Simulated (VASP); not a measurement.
# LiPb (Pm-3m) in VASP: single point with PBEsol+D4

Aim: the single point of LiPb with PBEsol+D4.

Program: VASP 6.6.1. These are calculated values, not measurements. Logs are shortened: lines on timing, memory, paths and dates and some standing lists are left out, and cuts for length are marked.

## 1. The cell of the first run

Symmetry: Pm-3m, No. 221, cubic system. The conventional cell has a = 3.484 Å, b = 3.484 Å, c = 3.484 Å, α = 90.00°, β = 90.00°, γ = 90.00°. Li (site symmetry m-3m) has 8 Pb at 3.02 Å and 6 Li at 3.48 Å within 4.0 Å. Pb (site symmetry m-3m) has 8 Li at 3.02 Å and 6 Pb at 3.48 Å within 4.0 Å.

## 2. Single point, PBEsol+D4

File INCAR:

```
SYSTEM = LiPb
  PREC = Accurate
  ENCUT = 750
  EDIFF = 1E-6
  ISMEAR = 0
  SIGMA = 0.1
  LREAL = .FALSE.
  LASPH = .TRUE.
  NELM = 120
  ALGO = Normal
  ISIF = 2
  LWAVE = .FALSE.
  LCHARG = .FALSE.
  GGA = PS
  IVDW = 13
  NBANDS = 16
  GGA_COMPAT = .FALSE.
```

File KPOINTS:

```
Automatic mesh
0
G
  7 7 7
  0 0 0
```

File POSCAR:

```
LiPb
1.0
    3.4843829371      0.0000000000      0.0000000000
    0.0000000000      3.4843829371      0.0000000000
    0.0000000000      0.0000000000      3.4843829371
Li Pb
1 1
Direct
    0.5000000000      0.5000000000      0.5000000000
    0.0000000000      0.0000000000      0.0000000000
```

Potentials or basis: VASP PAW PBE potentials, release 64 (Li_sv, Pb_d).

Launch:

```bash
$ cat potpaw_PBE.64/Li_sv/POTCAR potpaw_PBE.64/Pb_d/POTCAR > POTCAR
$ mpirun -np 1 vasp_std > vasp.out
```

OUTCAR:

```text
SYSTEM = LiPb
   PREC = Accurate
   ENCUT = 750
   EDIFF = 1E-6
   ISMEAR = 0
   LREAL = .FALSE.
   LASPH = .TRUE.
   NELM = 120
   ISIF = 2
   GGA = PS
   IVDW = 13

 ion  position               nearest neighbor table
   1  0.500  0.500  0.500-   2 3.02   2 3.02   2 3.02   2 3.02   2 3.02   2 3.02   2 3.02   2 3.02

   2  0.000  0.000  0.000-   1 3.02   1 3.02   1 3.02   1 3.02   1 3.02   1 3.02   1 3.02   1 3.02

  LATTYP: Found a simple cubic cell.
 ALAT       =     3.4843829371

  Lattice vectors:

 A1 = (   3.4843829371,   0.0000000000,   0.0000000000)
 A2 = (   0.0000000000,   3.4843829371,   0.0000000000)
 A3 = (   0.0000000000,   0.0000000000,   3.4843829371)

Analysis of symmetry for initial positions (statically):
=====================================================================
 Subroutine PRICEL returns:
 Original cell was already a primitive cell.

 Routine SETGRP: Setting up the symmetry group for a
 simple cubic supercell.

 Subroutine GETGRP returns: Found 48 space group operations
 (whereof 48 operations were pure point group operations)
 out of a pool of 48 trial point group operations.

The static configuration has the point symmetry O_h .

Analysis of symmetry for dynamics (positions and initial velocities):
=====================================================================
 Subroutine PRICEL returns:
 Original cell was already a primitive cell.

 Routine SETGRP: Setting up the symmetry group for a
 simple cubic supercell.

 Subroutine GETGRP returns: Found 48 space group operations
 (whereof 48 operations were pure point group operations)
 out of a pool of 48 trial point group operations.

The dynamic configuration has the point symmetry O_h .

 Subroutine INISYM returns: Found 48 space group operations
 (whereof 48 operations are pure point group operations),
 and found     1 'primitive' translations

----------------------------------------------------------------------------------------

                                     Primitive cell

  volume of cell :      42.3036

  direct lattice vectors                    reciprocal lattice vectors
     3.484382937  0.000000000  0.000000000     0.286994862  0.000000000  0.000000000
     0.000000000  3.484382937  0.000000000     0.000000000  0.286994862  0.000000000
     0.000000000  0.000000000  3.484382937     0.000000000  0.000000000  0.286994862

  length of vectors
     3.484382937  3.484382937  3.484382937     0.286994862  0.286994862  0.286994862

  position of ions in fractional coordinates (direct lattice)
     0.500000000  0.500000000  0.500000000
     0.000000000  0.000000000  0.000000000

  ion indices of the primitive-cell ions
   primitive index   ion index
                 1           1
                 2           2

----------------------------------------------------------------------------------------

 KPOINTS: Automatic mesh

Automatic generation of k-mesh.
 Grid dimensions read from file:
 generate k-points for:    7    7    7

 Generating k-lattice:

  Cartesian coordinates                     Fractional coordinates (reciprocal lattice)
     0.040999266  0.000000000  0.000000000     0.142857143  0.000000000  0.000000000
     0.000000000  0.040999266  0.000000000     0.000000000  0.142857143  0.000000000
     0.000000000  0.000000000  0.040999266     0.000000000  0.000000000  0.142857143

  Length of vectors
     0.040999266  0.040999266  0.040999266

  Shift w.r.t. Gamma in fractional coordinates (k-lattice)
     0.000000000  0.000000000  0.000000000

 Subroutine IBZKPT returns following result:
 ===========================================

 Found     20 irreducible k-points:

 Following reciprocal coordinates:
            Coordinates               Weight
  0.000000  0.000000  0.000000      1.000000
  0.142857  0.000000  0.000000      6.000000
  0.285714  0.000000  0.000000      6.000000
  0.428571  0.000000  0.000000      6.000000
  0.142857  0.142857  0.000000     12.000000
  0.285714  0.142857  0.000000     24.000000
[... 12 lines left out ...]
  0.428571  0.428571  0.285714     24.000000
  0.428571  0.428571  0.428571      8.000000
   k-points           NKPTS =     20   k-points in BZ     NKDIM =     20   number of bands    NBANDS=     16
   number of dos      NEDOS =    301   number of ions     NIONS =      2
   total plane-waves  NPLWV =  32768
   dimension x,y,z NGX =    32 NGY =   32 NGZ =   32
   dimension x,y,z NGXF=    64 NGYF=   64 NGZF=   64
   ions per type =               1   1
   NGX,Y,Z   is equivalent  to a cutoff of  15.27, 15.27, 15.27 a.u.
   NGXF,Y,Z  is equivalent  to a cutoff of  30.54, 30.54, 30.54 a.u.
 SYSTEM =  LiPb
   PREC   = accura    normal or accurate (medium, high low for compatibility)
   ISTART =      0    job   : 0-new  1-cont  2-samecut
   ICHARG =      2    charge: 1-file 2-atom 10-const
   ISPIN  =      1    spin polarized calculation?
   LNONCOLLINEAR =      F non collinear calculations
   LSORBIT =      F    spin-orbit coupling
   LASPH  =      T    aspherical Exc in radial PAW
   ENCUT  =  750.0 eV  55.12 Ry    7.42 a.u.   7.78  7.78  7.78*2*pi/ulx,y,z
   NELM   =    120;   NELMIN=  2; NELMDL= -5     # of ELM steps
   EDIFF  = 0.1E-05   stopping-criterion for ELM
   LREAL  =      F    real-space projection
   EDIFFG = 0.1E-04   stopping-criterion for IOM
   NSW    =      0    number of steps for IOM
   IBRION =     -1    ionic relax: 0-MD 1-quasi-New 2-CG
   NFREE  =      0    steps in history (QN), initial steepest desc. (CG)
   ISIF   =      2    stress and relaxation
   ISYM   =      2    0-nonsym 1-usesym 2-fastsym
   POTIM  = 0.5000    time-step for ionic-motion
   TEBEG  =    0.0;   TEEND  =   0.0 temperature during run
   PSTRESS=    0.0 pullay stress
   NELECT =      17.0000    total number of electrons
   NUPDOWN=      -1.0000    fix difference up-down
   EMIN   =  10.00;   EMAX   =-10.00  energy-range for DOS
   EFERMI =   0.00;   METHOD = LEGACY
   ISMEAR =     0;   SIGMA  =   0.10  broadening in eV -4-tet -1-fermi 0-gaus
   EFERMI_NEDOS =   21; number of points for ismear=-14 and -15
   IALGO  =     38    algorithm
   IMIX   =      4    mixing-type and parameters
     AMIX     =   0.40;   BMIX     =  1.00
     AMIX_MAG =   1.60;   BMIX_MAG =  1.00
  volume/ion in A,a.u.               =      21.15       142.74
  Fermi-wavevector in a.u.,A,eV,Ry     =   1.208088  2.282955 19.857387  1.459477
  Thomas-Fermi vector in A             =   2.343706
   LORBIT       =      0    0 simple, 1 ext, 2 COOP (PROOUT), +10 PAW based schemes
   GGA     = PS    functional components
   LHFCALC =     F    Hartree Fock is set to
   AEXX    =    0.0000 exact exchange contribution
   IVDW    =    13    specifies the selected vdW correction
   LEPSILON=     F    determine dielectric tensor
   LRPA    =     F    only Hartree local field effects (RPA)
 non-spin polarized calculation
 Gauss-broadening in eV      SIGMA  =   0.10
  energy-cutoff  :      750.00
  volume of cell :       42.30
 maximum number of plane-waves:      1991
 NGX is ok and might be reduce to    32
   NGX = 15   NGY = 15   NGZ = 15

 number of electron      17.0000004 magnetization

 Free energy of the ion-electron system (eV)
  ---------------------------------------------------
  ext. energy  EPLUGINS =         0.00000000
  ---------------------------------------------------
  free energy    TOTEN  =        -6.58867801 eV

  energy without entropy =       -6.58722297  energy(sigma->0) =       -6.58795049

 E-fermi :   5.5193     XC(G=0):  -9.7652

 val. band max:        5.4043440233   @ k =   0.2857   0.2857   0.2857
 cond. band min:       5.8820898856   @ k =   0.4286   0.2857   0.2857
 fundamental gap:      0.4777458623
 Fermi energy:         5.5193279261

 k-point     1 :       0.0000    0.0000    0.0000
  band No.  band energies     occupation
      1     -40.1342      2.00000
      2     -11.0272      2.00000
      3     -11.0272      2.00000
      4     -10.7417      2.00000
      5     -10.7417      2.00000
      6     -10.7417      2.00000
[... 8 lines left out ...]
     15      19.0501      0.00000
     16      19.0501      0.00000

 k-point     2 :       0.1429    0.0000    0.0000
  band No.  band energies     occupation
      1     -40.1339      2.00000
      2     -11.0239      2.00000
      3     -10.9801      2.00000
      4     -10.7589      2.00000
      5     -10.7589      2.00000
      6     -10.7402      2.00000
[... 8 lines left out ...]
     15      17.8588      0.00000
     16      18.2771      0.00000

 k-point     3 :       0.2857    0.0000    0.0000
  band No.  band energies     occupation
      1     -40.1332      2.00000
      2     -11.0165      2.00000
      3     -10.8755      2.00000
      4     -10.7971      2.00000
      5     -10.7971      2.00000
      6     -10.7368      2.00000
[... 8 lines left out ...]
     15      16.4977      0.00000
     16      17.4224      0.00000

 k-point     4 :       0.4286    0.0000    0.0000
  band No.  band energies     occupation
      1     -40.1327      2.00000
      2     -11.0106      2.00000
      3     -10.8275      2.00000
      4     -10.8275      2.00000
      5     -10.7930      2.00000
      6     -10.7341      2.00000
[... 8 lines left out ...]
     15      15.8022      0.00000
     16      15.8072      0.00000

 k-point     5 :       0.1429    0.1429    0.0000
  band No.  band energies     occupation
      1     -40.1336      2.00000
      2     -10.9994      2.00000
      3     -10.9534      2.00000
      4     -10.7770      2.00000
      5     -10.7581      2.00000
      6     -10.7563      2.00000
[... 8 lines left out ...]
     15      17.3811      0.00000
     16      17.9364      0.00000

 k-point     6 :       0.2857    0.1429    0.0000
  band No.  band energies     occupation
      1     -40.1330      2.00000
      2     -10.9846      2.00000
      3     -10.8541      2.00000
      4     -10.8175      2.00000
      5     -10.7951      2.00000
      6     -10.7534      2.00000
[... 8 lines left out ...]
     15      16.6857      0.00000
     16      18.6304      0.00000

 k-point     7 :       0.4286    0.1429    0.0000
  band No.  band energies     occupation
      1     -40.1324      2.00000
      2     -10.9777      2.00000
      3     -10.8498      2.00000
      4     -10.8251      2.00000
      5     -10.7705      2.00000
      6     -10.7504      2.00000
[... 8 lines left out ...]
     15      16.5054      0.00000
     16      17.7093      0.00000

 k-point     8 :       0.2857    0.2857    0.0000
  band No.  band energies     occupation
      1     -40.1323      2.00000
      2     -10.9417      2.00000
      3     -10.8630      2.00000
      4     -10.7918      2.00000
      5     -10.7891      2.00000
      6     -10.7776      2.00000
[... 8 lines left out ...]
     15      18.0603      0.00000
     16      18.8088      0.00000

 k-point     9 :       0.4286    0.2857    0.0000
  band No.  band energies     occupation
      1     -40.1318      2.00000
      2     -10.9248      2.00000
      3     -10.8992      2.00000
      4     -10.8199      2.00000
      5     -10.7867      2.00000
      6     -10.6992      2.00000
[... 8 lines left out ...]
     15      19.0321      0.00000
     16      19.1573      0.00000
[... 96 lines left out ...]
 k-point    15 :       0.4286    0.2857    0.1429
  band No.  band energies     occupation
      1     -40.1315      2.00000
      2     -10.8975      2.00000
      3     -10.8727      2.00000
      4     -10.8425      2.00000
      5     -10.8075      2.00000
      6     -10.6949      2.00000
[... 8 lines left out ...]
     15      18.5258      0.00000
     16      19.5805      0.00000

 k-point    16 :       0.4286    0.4286    0.1429
  band No.  band energies     occupation
      1     -40.1310      2.00000
      2     -10.9365      2.00000
      3     -10.8445      2.00000
      4     -10.8383      2.00000
      5     -10.8382      2.00000
      6     -10.6240      2.00000
[... 8 lines left out ...]
     15      19.1830      0.00000
     16      20.4353      0.00000

 k-point    17 :       0.2857    0.2857    0.2857
  band No.  band energies     occupation
      1     -40.1314      2.00000
      2     -10.8578      2.00000
      3     -10.8566      2.00000
      4     -10.8566      2.00000
      5     -10.7699      2.00000
      6     -10.7699      2.00000
[... 8 lines left out ...]
     15      20.1161      0.00000
     16      20.1161      0.00000

 k-point    18 :       0.4286    0.2857    0.2857
  band No.  band energies     occupation
      1     -40.1309      2.00000
      2     -10.8929      2.00000
      3     -10.8926      2.00000
      4     -10.8532      2.00000
      5     -10.7664      2.00000
      6     -10.6754      2.00000
[... 8 lines left out ...]
     15      21.2017      0.00000
     16      21.8246      0.00000

 k-point    19 :       0.4286    0.4286    0.2857
  band No.  band energies     occupation
      1     -40.1304      2.00000
      2     -10.9323      2.00000
      3     -10.8892      2.00000
      4     -10.8890      2.00000
      5     -10.7195      2.00000
      6     -10.6212      2.00000
[... 8 lines left out ...]
     15      22.6794      0.00000
     16      23.7243      0.00000

 k-point    20 :       0.4286    0.4286    0.4286
  band No.  band energies     occupation
      1     -40.1299      2.00000
      2     -10.9290      2.00000
      3     -10.9289      2.00000
      4     -10.9289      2.00000
      5     -10.6191      2.00000
      6     -10.6191      2.00000
[... 8 lines left out ...]
     15      25.6849      0.00000
     16      25.6868      0.00000

------------------------ aborting loop because EDIFF is reached ----------------------------------------

  DFT-D4 for vdW energy calculation

  Edisp (eV):   -0.24699

  FORCE on cell =-STRESS in cart. coord.  units (eV):
  Direction    XX          YY          ZZ          XY          YZ          ZX
  --------------------------------------------------------------------------------------
  -------------------------------------------------------------------------------------
  Total      -0.02012    -0.02012    -0.02012    -0.00000     0.00000    -0.00000
  in kB      -0.76206    -0.76206    -0.76206    -0.00000     0.00000    -0.00000
  external pressure =       -0.76 kB  Pullay stress =        0.00 kB

 VOLUME and BASIS-vectors are now :
 -----------------------------------------------------------------------------
  energy-cutoff  :      750.00
  volume of cell :       42.30
      direct lattice vectors                 reciprocal lattice vectors
     3.484382937  0.000000000  0.000000000     0.286994862  0.000000000  0.000000000
     0.000000000  3.484382937  0.000000000     0.000000000  0.286994862  0.000000000
     0.000000000  0.000000000  3.484382937     0.000000000  0.000000000  0.286994862

 POSITION                                       TOTAL-FORCE (eV/Angst)
 -----------------------------------------------------------------------------------
      1.74219      1.74219      1.74219         0.000000      0.000000      0.000000
      0.00000      0.00000      0.00000         0.000000      0.000000      0.000000
 -----------------------------------------------------------------------------------
    total drift:                                0.000000      0.000000      0.000000

  FREE ENERGIE OF THE ION-ELECTRON SYSTEM (eV)
  ---------------------------------------------------
  free  energy   TOTEN  =        -6.8356656313 eV

  energy  without entropy=       -6.8342105884  energy(sigma->0) =       -6.83493811
```

It took 19 s on 1 thread of Intel Xeon 8481C, shared host; peak memory 0.19 GiB.

Results:

* Free energy: -6.8357 eV
* Pressure: -0.1 GPa
* Band gap on the k mesh: zero (an odd number of electrons rules out a gap without spin polarisation)
* Dispersion energy per atom: -0.123 eV

Caveat: the PAW data sets were made with another functional, which shifts forces and pressure a little; spin-orbit coupling is left out, which moves the levels of the heavy elements.

The gap in the log of VASP goes by the Fermi energy; the results here count the filled bands.